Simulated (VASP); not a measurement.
# Re, self-consistent run: which settings are enough?

Re, P-3m1 (no. 164), 2 atoms in the cell. PBE; PAW potentials Re (PBE set). VASP 6.6.1. The cell is changed on purpose: last atom moved by 0.05 Å along z, cell strained by -1.0% along z.

Wanted: energy within 2 meV/atom.

What the run is for: energy; Accuracy asked: standard.

POSCAR:
```
Re
1.0
    2.7608000000      0.0000000000      0.0000000000
   -1.3804000000      2.3909229348      0.0000000000
    0.0000000000      0.0000000000      4.4136180000
Re
2
Direct
    0.6666666700      0.3333333300      0.7500000000
    0.3333333300      0.6666666700      0.2612152900
```

The series start from Plane-wave cutoff (eV): 290; Smearing width (eV): 0.1; k-point mesh: 15 × 15 × 8; Precision mode (PREC): Accurate; Electronic threshold (eV): 1e-6; Bands in all (NBANDS): 17; Aspherical gradient terms in the spheres (LASPH): yes; Electronic algorithm: ALGO=Normal; Support grid and gradient cutoff: ADDGRID=False GGA_COMPAT=False; Use of symmetry (ISYM): defaults. Each series keeps the choices made before it, and each single choice may use up half of a tolerance.

## Plane-wave cutoff (eV)

| Plane-wave cutoff (eV) | Energy less reference (meV/atom) | SCF iterations | Time (s) |
|---|---|---|---|
| 180 | 428.2 | 12 | 12 |
| 220 | 27.6 | 12 | 18 |
| 260 | 33.0 | 12 | 21 |
| 290 | 21.6 | 12 | 24 |
| 340 | 7.3 | 12 | 37 |
| 390 | 2.3 | 12 | 35 |
| 470 | 1.7 | 12 | 43 |
| 590 (reference) | 0.0 | 12 | 49 |

## Smearing width (eV)

| Smearing width (eV) | Energy less reference (meV/atom) | SCF iterations | Time (s) |
|---|---|---|---|
| 0.4 | -0.7 | 12 | 55 |
| 0.3 | -0.5 | 12 | 55 |
| 0.2 | -0.1 | 12 | 54 |
| 0.15 | 0.0 | 12 | 68 |
| 0.1 | 0.0 | 12 | 49 |
| 0.05 (reference) | 0.0 | 12 | 69 |

## k-point mesh

| k-point mesh | Energy less reference (meV/atom) | SCF iterations | Time (s) |
|---|---|---|---|
| 5 × 5 × 3 | -25.1 | 12 | 9.9 |
| 6 × 6 × 4 | 0.8 | 12 | 12 |
| 8 × 8 × 5 | -1.4 | 12 | 21 |
| 10 × 10 × 6 | 1.1 | 12 | 26 |
| 12 × 12 × 7 | 0.2 | 12 | 42 |
| 15 × 15 × 8 | 0.2 | 12 | 55 |
| 18 × 18 × 10 | 0.2 | 12 | 101 |
| 22 × 22 × 12 (reference) | 0.0 | 12 | 171 |

## Precision mode (PREC)

| Precision mode (PREC) | Energy less reference (meV/atom) | SCF iterations | Time (s) |
|---|---|---|---|
| SingleN | 0.0 | 12 | 19 |
| Normal | 0.0 | 12 | 18 |
| Single | 0.0 | 12 | 31 |
| Accurate (reference) | 0.0 | 12 | 42 |

## Electronic threshold (eV)

| Electronic threshold (eV) | Energy less reference (meV/atom) | SCF iterations | Time (s) |
|---|---|---|---|
| 0.001 | 0.0 | 9 | 15 |
| 0.0001 | 0.0 | 10 | 15 |
| 1e-5 | 0.0 | 11 | 14 |
| 1e-6 | 0.0 | 12 | 19 |
| 1e-7 | 0.0 | 12 | 20 |
| 1e-8 (reference) | 0.0 | 16 | 21 |

## Bands in all (NBANDS)

| Bands in all (NBANDS) | Energy less reference (meV/atom) | SCF iterations | Time (s) |
|---|---|---|---|
| 8 | 1.6 | 9 | 7.1 |
| 9 | 0.2 | 10 | 10 |
| 11 | 0.0 | 9 | 9.9 |
| 13 | 0.0 | 9 | 12 |
| 17 | 0.0 | 9 | 15 |
| 27 (reference) | 0.0 | 9 | 22 |

## Aspherical gradient terms in the spheres (LASPH)

| Aspherical gradient terms in the spheres (LASPH) | Energy less reference (meV/atom) | SCF iterations | Time (s) |
|---|---|---|---|
| yes | 0.0 | 10 | 10 |
| no | 0.0 | 10 | 8.1 |

## Electronic algorithm

| Electronic algorithm | Energy less reference (meV/atom) | SCF iterations | Time (s) |
|---|---|---|---|
| ALGO=Normal | 0.0 | 10 | 10 |
| ALGO=Fast | 1.5 | 14 | 9.5 |
| ALGO=VeryFast | 53923.1 | 56 | 50 |
| ALGO=All ISEARCH=1 | 3.4 | 16 | 14 |
| ALGO=All ISEARCH=0 | 3.4 | 16 | 14 |
| ALGO=Damped TIME=0.4 | 15.8 | 108 | 58 |
| ALGO=Damped TIME=0.1 | 16.3 | 84 | 41 |

## Support grid and gradient cutoff

| Support grid and gradient cutoff | Energy less reference (meV/atom) | SCF iterations | Time (s) |
|---|---|---|---|
| ADDGRID=False GGA_COMPAT=False | 0.0 | 10 | 10 |
| ADDGRID=True GGA_COMPAT=False | 0.0 | 10 | 9.1 |
| ADDGRID=False GGA_COMPAT=True | 0.0 | 10 | 8.2 |

## Use of symmetry (ISYM)

| Use of symmetry (ISYM) | Energy less reference (meV/atom) | SCF iterations | Time (s) |
|---|---|---|---|
| defaults | 0.0 | 10 | 10 |
| ISYM=1 | 0.0 | 10 | 8.9 |
| ISYM=0 | 0.7 | 9 | 34 |
| ISYM=-1 | 0.3 | 9 | 64 |

## Question

The rows run from the loosest to the tightest (no order: aspherical gradient terms in the spheres, electronic algorithm, support grid and gradient cutoff, use of symmetry). For each series: choose the loosest value from which every tighter one stays within half of the tolerance; where there is no order, keep the first row unless others stay within half of the tolerance and take at least 30 % less time, and then take the fastest.

## Answer

- Plane-wave cutoff (eV): 590, the tightest run, since the next looser one is off by more than half of the tolerance (convergence isn't shown beyond it)
- Smearing width (eV): 0.4
- k-point mesh: 12 × 12 × 7
- Precision mode (PREC): SingleN
- Electronic threshold (eV): 0.001
- Bands in all (NBANDS): 9
- Aspherical gradient terms in the spheres (LASPH): yes
- Electronic algorithm: ALGO=Normal
- Support grid and gradient cutoff: ADDGRID=False GGA_COMPAT=False
- Use of symmetry (ISYM): defaults

## All choices together

| Input | Energy less reference (meV/atom) | Time (s) |
|---|---|---|
| the program's defaults (naive) | 18.7 | 1.2 |
| chosen settings | 0.6 | 10 |
| reference settings throughout | 0.0 | 286 |

The chosen settings stay within the tolerance of the reference run, but the reference itself isn't shown to be converged in: Plane-wave cutoff (eV).

## The input

INCAR:
```
SYSTEM = Re
  GGA = PE
  ISMEAR = 1
  SIGMA = 0.4
  LWAVE = .FALSE.
  LCHARG = .FALSE.
  ISIF = 2
  PREC = SingleN
  LASPH = .TRUE.
  LREAL = .FALSE.
  ALGO = Normal
  EDIFF = 0.001
  NELM = 120
  GGA_COMPAT = .FALSE.
  ENCUT = 590
  NBANDS = 9
  ADDGRID = .FALSE.
```

KPOINTS:
```
Automatic mesh
0
Gamma
  12 12 7
  0 0 0
```

Commands:
```
cat potpaw_PBE.64/Re/POTCAR > POTCAR
mpirun -np 1 vasp_std > vasp.out
```

The chosen input took VASP 6.6.1 10 s on 1 core (Intel Xeon 6975P-C (Granite Rapids)), a shared host.

## An input that fails: one k point for a small cell

It runs to its end, but against the unchanged starting input it is off by 1523.5 meV/atom in the energy.

k mesh: 15 × 15 × 8 becomes 1 × 1 × 1.

Changes against the starting input:
```
- NELM = 120
+ NELM = 64
```
